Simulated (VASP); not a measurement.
# TbPrMn4 (F-43m) in VASP: runs at scaled volumes

Single points of TbPrMn4 at other volumes, in PBE.

All numbers are computed with VASP 6.6.1; they aren't measurements. Logs are shortened: lines on timing, memory, paths and dates and some standing lists are left out, and cuts for length are marked.

### 1 The undisturbed crystal

It takes space group F-43m (No. 216, cubic). The conventional cell has a = 7.400 Å, b = 7.400 Å, c = 7.400 Å, α = 90.00°, β = 90.00°, γ = 90.00°. Around Tb (site symmetry -43m) lie 12 Mn at 3.06 Å and 4 Pr at 3.20 Å. Pr (site symmetry -43m) is surrounded by 12 Mn at 3.07 Å and 4 Tb at 3.20 Å. Mn (site symmetry 3m) is surrounded by 6 Mn at 2.59 to 2.65 Å.

The cell comes from a database or a generator and needn't be the stable form of this composition.

### 2 Equation of state, PBE, collinear spin, ferromagnetic start, 16.21 Å³/atom (volume scaled by 0.96)

INCAR

```
SYSTEM = TbPrMn4
PREC     = Accurate       ! precision mode
ENCUT    = 520            ! plane-wave cutoff, eV
EDIFF    = 1E-7           ! SCF threshold, eV
ISMEAR   = -1             ! smearing method
SIGMA    = 0.05           ! smearing width, eV
LREAL    = .FALSE.        ! projectors in reciprocal space
LASPH    = .TRUE.         ! aspherical terms in the spheres
NELM     = 150            ! most SCF steps
ALGO     = Normal         ! electronic algorithm
ISIF     = 2              ! what is computed and relaxed
LWAVE    = .FALSE.        ! write WAVECAR
LCHARG   = .FALSE.        ! write CHGCAR
ISPIN    = 2              ! spin polarisation
MAGMOM   = 6 2 4 4 4 4    ! initial moments
LORBIT   = 11             ! projections on sites
LMAXMIX  = 6              ! l up to which the mixer works
GGA      = PE             ! functional
NBANDS   = 55             ! bands
```

KPOINTS

```
regular mesh
0
G
  6 6 6
  0 0 0
```

POSCAR

```
TbPrMn4
1.0
    0.0000000000      3.6500491132      3.6500491132
    3.6500491132      0.0000000000      3.6500491132
    3.6500491132      3.6500491132      0.0000000000
Tb Pr Mn
1 1 4
Direct
    0.0000000000      0.0000000000      0.0000000000
    0.2500000000      0.2500000000      0.2500000000
    0.1206520100      0.6264493300      0.6264493300
    0.6264493300      0.6264493300      0.6264493300
    0.6264493300      0.6264493300      0.1206520100
    0.6264493300      0.1206520100      0.6264493300
```

Potentials or basis: VASP PAW PBE potentials, release 64 (Tb, Pr, Mn_pv).

Command:

```bash
$ cat potpaw_PBE.64/Tb/POTCAR potpaw_PBE.64/Pr/POTCAR potpaw_PBE.64/Mn_pv/POTCAR > POTCAR
$ mpirun -np 1 vasp_std > vasp.out
```

OUTCAR:

```text
SYSTEM = TbPrMn4
   PREC = Accurate
   ENCUT = 520
   EDIFF = 1E-7
   ISMEAR = -1
   LREAL = .FALSE.
   LASPH = .TRUE.
   NELM = 150
   ISIF = 2
   ISPIN = 2
   LORBIT = 11
   GGA = PE

 Found     16 irreducible k-points:

 Following reciprocal coordinates:
            Coordinates               Weight
  0.000000  0.000000  0.000000      1.000000
  0.166667  0.000000  0.000000      8.000000
  0.333333  0.000000  0.000000      8.000000
  0.500000  0.000000  0.000000      4.000000
  0.166667  0.166667  0.000000      6.000000
  0.333333  0.166667  0.000000     24.000000
   k-points           NKPTS =     16   k-points in BZ     NKDIM =     16   number of bands    NBANDS=     55
   number of dos      NEDOS =    301   number of ions     NIONS =      6
   total plane-waves  NPLWV =  64000
   dimension x,y,z NGX =    40 NGY =   40 NGZ =   40
   dimension x,y,z NGXF=    80 NGYF=   80 NGZF=   80
   ions per type =               1   1   4
   NGX,Y,Z   is equivalent  to a cutoff of  12.88, 12.88, 12.88 a.u.
   NGXF,Y,Z  is equivalent  to a cutoff of  25.76, 25.76, 25.76 a.u.
 SYSTEM =  TbPrMn4
   PREC   = accura    normal or accurate (medium, high low for compatibility)
   ISTART =      0    job   : 0-new  1-cont  2-samecut
   ICHARG =      2    charge: 1-file 2-atom 10-const
   ISPIN  =      2    spin polarized calculation?
   LNONCOLLINEAR =      F non collinear calculations
   LSORBIT =      F    spin-orbit coupling
   LASPH  =      T    aspherical Exc in radial PAW
   ENCUT  =  520.0 eV  38.22 Ry    6.18 a.u.   9.60  9.60  9.60*2*pi/ulx,y,z
   NELM   =    150;   NELMIN=  2; NELMDL= -5     # of ELM steps
   EDIFF  = 0.1E-06   stopping-criterion for ELM
   LREAL  =      F    real-space projection
   EDIFFG = 0.1E-05   stopping-criterion for IOM
   NSW    =      0    number of steps for IOM
   IBRION =     -1    ionic relax: 0-MD 1-quasi-New 2-CG
   NFREE  =      0    steps in history (QN), initial steepest desc. (CG)
   ISIF   =      2    stress and relaxation
   ISYM   =      2    0-nonsym 1-usesym 2-fastsym
   POTIM  = 0.5000    time-step for ionic-motion
   TEBEG  =    0.0;   TEEND  =   0.0 temperature during run
   PSTRESS=    0.0 pullay stress
   NELECT =      84.0000    total number of electrons
   NUPDOWN=      -1.0000    fix difference up-down
   EMIN   =  10.00;   EMAX   =-10.00  energy-range for DOS
   EFERMI =   0.00;   METHOD = LEGACY
   ISMEAR =    -1;   SIGMA  =   0.05  broadening in eV -4-tet -1-fermi 0-gaus
   EFERMI_NEDOS =   21; number of points for ismear=-14 and -15
   IALGO  =     38    algorithm
   IMIX   =      4    mixing-type and parameters
     AMIX     =   0.40;   BMIX     =  1.00
     AMIX_MAG =   1.60;   BMIX_MAG =  1.00
  volume/ion in A,a.u.               =      16.21       109.39
  Fermi-wavevector in a.u.,A,eV,Ry     =   1.559047  2.946172 33.070697  2.430628
  Thomas-Fermi vector in A             =   2.662463
   LORBIT       =     11    0 simple, 1 ext, 2 COOP (PROOUT), +10 PAW based schemes
   GGA     = PE    functional components
   LHFCALC =     F    Hartree Fock is set to
   AEXX    =    0.0000 exact exchange contribution
   IVDW    =     0    specifies the selected vdW correction
   LEPSILON=     F    determine dielectric tensor
   LRPA    =     F    only Hartree local field effects (RPA)
 spin polarized calculation
  energy-cutoff  :      520.00
  volume of cell :       97.26
 maximum number of plane-waves:      2685
 NGX is ok and might be reduce to    40
   NGX = 19   NGY = 19   NGZ = 19

 number of electron      84.0000016 magnetization      13.9150409

 Free energy of the ion-electron system (eV)
  ---------------------------------------------------
  ext. energy  EPLUGINS =         0.00000000
  ---------------------------------------------------
  free energy    TOTEN  =       -50.06502677 eV

  energy without entropy =      -49.93495876  energy(sigma->0) =      -49.99999277

 E-fermi :   7.6137     XC(G=0): -12.4278

 val. band max:        7.6075968033   @ k =   0.5000   0.0000   0.0000
 cond. band min:       7.6247482526   @ k =   0.3333   0.0000   0.0000
 fundamental gap:      0.0171514493
 Fermi energy:         7.6137082325

 spin component 1

 k-point     1 :       0.0000    0.0000    0.0000
  band No.  band energies     occupation
      1     -40.9519      1.00000
      2     -40.8844      1.00000
      3     -40.8844      1.00000
      4     -40.8844      1.00000
      5     -40.8550      1.00000
      6     -40.8550      1.00000
[... 46 lines left out ...]
     53       8.1994      0.00001
     54       8.1994      0.00001

 k-point     2 :       0.1667    0.0000    0.0000
  band No.  band energies     occupation
      1     -40.9357      1.00000
      2     -40.8784      1.00000
      3     -40.8780      1.00000
      4     -40.8780      1.00000
      5     -40.8501      1.00000
      6     -40.8501      1.00000
[... 46 lines left out ...]
     53       8.0392      0.00020
     54       8.0465      0.00017

 k-point     3 :       0.3333    0.0000    0.0000
  band No.  band energies     occupation
      1     -40.9134      1.00000
      2     -40.8705      1.00000
      3     -40.8705      1.00000
      4     -40.8434      1.00000
      5     -40.8276      1.00000
      6     -40.8276      1.00000
[... 46 lines left out ...]
     53       8.0534      0.00015
     54       8.0535      0.00015

 k-point     4 :       0.5000    0.0000    0.0000
  band No.  band energies     occupation
      1     -40.9086      1.00000
      2     -40.8688      1.00000
      3     -40.8688      1.00000
      4     -40.8021      1.00000
      5     -40.8004      1.00000
      6     -40.8004      1.00000
[... 46 lines left out ...]
     53       8.0490      0.00017
     54       8.0491      0.00017

 k-point     5 :       0.1667    0.1667    0.0000
  band No.  band energies     occupation
      1     -40.9287      1.00000
      2     -40.8837      1.00000
      3     -40.8718      1.00000
      4     -40.8718      1.00000
      5     -40.8537      1.00000
      6     -40.8455      1.00000
[... 46 lines left out ...]
     53       8.0303      0.00024
     54       8.0304      0.00024

 k-point     6 :       0.3333    0.1667    0.0000
  band No.  band energies     occupation
      1     -40.9031      1.00000
      2     -40.8749      1.00000
      3     -40.8615      1.00000
      4     -40.8609      1.00000
      5     -40.8345      1.00000
      6     -40.8263      1.00000
[... 46 lines left out ...]
     53       8.0090      0.00037
     54       8.1512      0.00002

 [... further k-points ...]

 spin component 2

 k-point     1 :       0.0000    0.0000    0.0000
  band No.  band energies     occupation
      1     -39.3827      1.00000
      2     -39.1093      1.00000
      3     -39.1093      1.00000
      4     -39.1093      1.00000
      5     -39.0029      1.00000
      6     -39.0029      1.00000
[... 46 lines left out ...]
     53       9.2430      0.00000
     54       9.2456      0.00000

 k-point     2 :       0.1667    0.0000    0.0000
  band No.  band energies     occupation
      1     -39.3643      1.00000
      2     -39.1074      1.00000
      3     -39.1014      1.00000
      4     -39.1014      1.00000
      5     -38.9984      1.00000
      6     -38.9984      1.00000
[... 46 lines left out ...]
     53       9.0819      0.00000
     54       9.2151      0.00000

 k-point     3 :       0.3333    0.0000    0.0000
  band No.  band energies     occupation
      1     -39.3226      1.00000
      2     -39.1002      1.00000
      3     -39.0857      1.00000
      4     -39.0857      1.00000
      5     -38.9816      1.00000
      6     -38.9816      1.00000
[... 46 lines left out ...]
     53       9.2567      0.00000
     54       9.3248      0.00000

 k-point     4 :       0.5000    0.0000    0.0000
  band No.  band energies     occupation
      1     -39.2985      1.00000
      2     -39.0914      1.00000
      3     -39.0780      1.00000
      4     -39.0780      1.00000
      5     -38.9808      1.00000
      6     -38.9563      1.00000
[... 46 lines left out ...]
     53       9.3977      0.00000
     54       9.3977      0.00000

 k-point     5 :       0.1667    0.1667    0.0000
  band No.  band energies     occupation
      1     -39.3575      1.00000
      2     -39.1158      1.00000
      3     -39.0942      1.00000
      4     -39.0942      1.00000
      5     -39.0022      1.00000
      6     -38.9927      1.00000
[... 46 lines left out ...]
     53       9.0969      0.00000
     54       9.3267      0.00000

 k-point     6 :       0.3333    0.1667    0.0000
  band No.  band energies     occupation
      1     -39.3206      1.00000
      2     -39.1208      1.00000
      3     -39.0770      1.00000
      4     -39.0755      1.00000
      5     -38.9952      1.00000
      6     -38.9766      1.00000
[... 46 lines left out ...]
     53       9.1923      0.00000
     54       9.3379      0.00000

 [... further k-points ...]

 [bands above 54 left out]

------------------------ aborting loop because EDIFF is reached ----------------------------------------

  FORCE on cell =-STRESS in cart. coord.  units (eV):
  Direction    XX          YY          ZZ          XY          YZ          ZX
  --------------------------------------------------------------------------------------
  -------------------------------------------------------------------------------------
  Total       -1.4580730     -1.4580730     -1.4580730      0.0000000      0.0000000     -0.0000000
  in kB      -24.0194879    -24.0194879    -24.0194879      0.0000000      0.0000000     -0.0000000
  external PRESSURE =     -24.0194879 kB  Pullay stress =       0.0000000 kB

 VOLUME and BASIS-vectors are now :
 -----------------------------------------------------------------------------
  energy-cutoff  :      520.00
  volume of cell :       97.26
      direct lattice vectors                 reciprocal lattice vectors
     0.000000000  3.650049113  3.650049113    -0.136984458  0.136984458  0.136984458
     3.650049113  0.000000000  3.650049113     0.136984458 -0.136984458  0.136984458
     3.650049113  3.650049113  0.000000000     0.136984458  0.136984458 -0.136984458

 POSITION                                       TOTAL-FORCE (eV/Angst)
 -----------------------------------------------------------------------------------
      0.00000      0.00000      0.00000         0.000000      0.000000      0.000000
      1.82502      1.82502      1.82502         0.000000      0.000000      0.000000
      4.57314      2.72696      2.72696        -0.056406      0.056406      0.056406
      4.57314      4.57314      4.57314        -0.056406     -0.056406     -0.056406
      2.72696      2.72696      4.57314         0.056406      0.056406     -0.056406
      2.72696      4.57314      2.72696         0.056406     -0.056406      0.056406
 -----------------------------------------------------------------------------------
    total drift:                                0.000002      0.000002      0.000003

  FREE ENERGIE OF THE ION-ELECTRON SYSTEM (eV)
  ---------------------------------------------------
  free  energy   TOTEN  =       -50.0650267701 eV

  energy  without entropy=      -49.9349587601  energy(sigma->0) =      -49.99999277

 total charge

# of ion       s       p       d       f       tot
--------------------------------------------------
    1        2.082   5.622   0.699   7.988  16.391
    2        1.989   5.260   0.814   2.010  10.074
    3        0.399   6.264   5.090   0.000  11.753
    4        0.399   6.264   5.090   0.000  11.753
    5        0.399   6.264   5.090   0.000  11.753
    6        0.399   6.264   5.090   0.000  11.753
--------------------------------------------------
tot          5.667  35.940  21.873   9.998  73.478

 magnetization (x)

# of ion       s       p       d       f       tot
--------------------------------------------------
    1       -0.009  -0.049  -0.039   5.839   5.741
    2       -0.018   0.005  -0.090   1.410   1.307
    3        0.007   0.001   1.650   0.000   1.658
    4        0.007   0.001   1.650   0.000   1.658
    5        0.007   0.001   1.650   0.000   1.658
    6        0.007   0.001   1.650   0.000   1.658
--------------------------------------------------
tot         -0.000  -0.040   6.472   7.249  13.680
```

It took 14 min on 1 thread of Intel Xeon 6975P-C (Granite Rapids), shared host; peak memory 0.39 GiB.

Results:

```
Free energy                                           : -50.0650 eV
Pressure                                              : -2.4 GPa
Largest force                                         : 0.098 eV/Å
Band gap on the k mesh                                : none (metal or under the smearing width)
Net moment                                            : 13.92 μB per cell
Site moments                                          : Tb +5.74; Pr +1.31; Mn +1.66 μB
Valence electrons inside the program's atomic spheres : Tb 16.39; Pr 10.07; Mn 11.75
```

Caveat: the magnetic or orbital state may not be the lowest; spin-orbit coupling is left out, which moves the levels of the heavy elements; without U or exact exchange the f levels are misplaced, which can close gaps and shift moments and volumes.
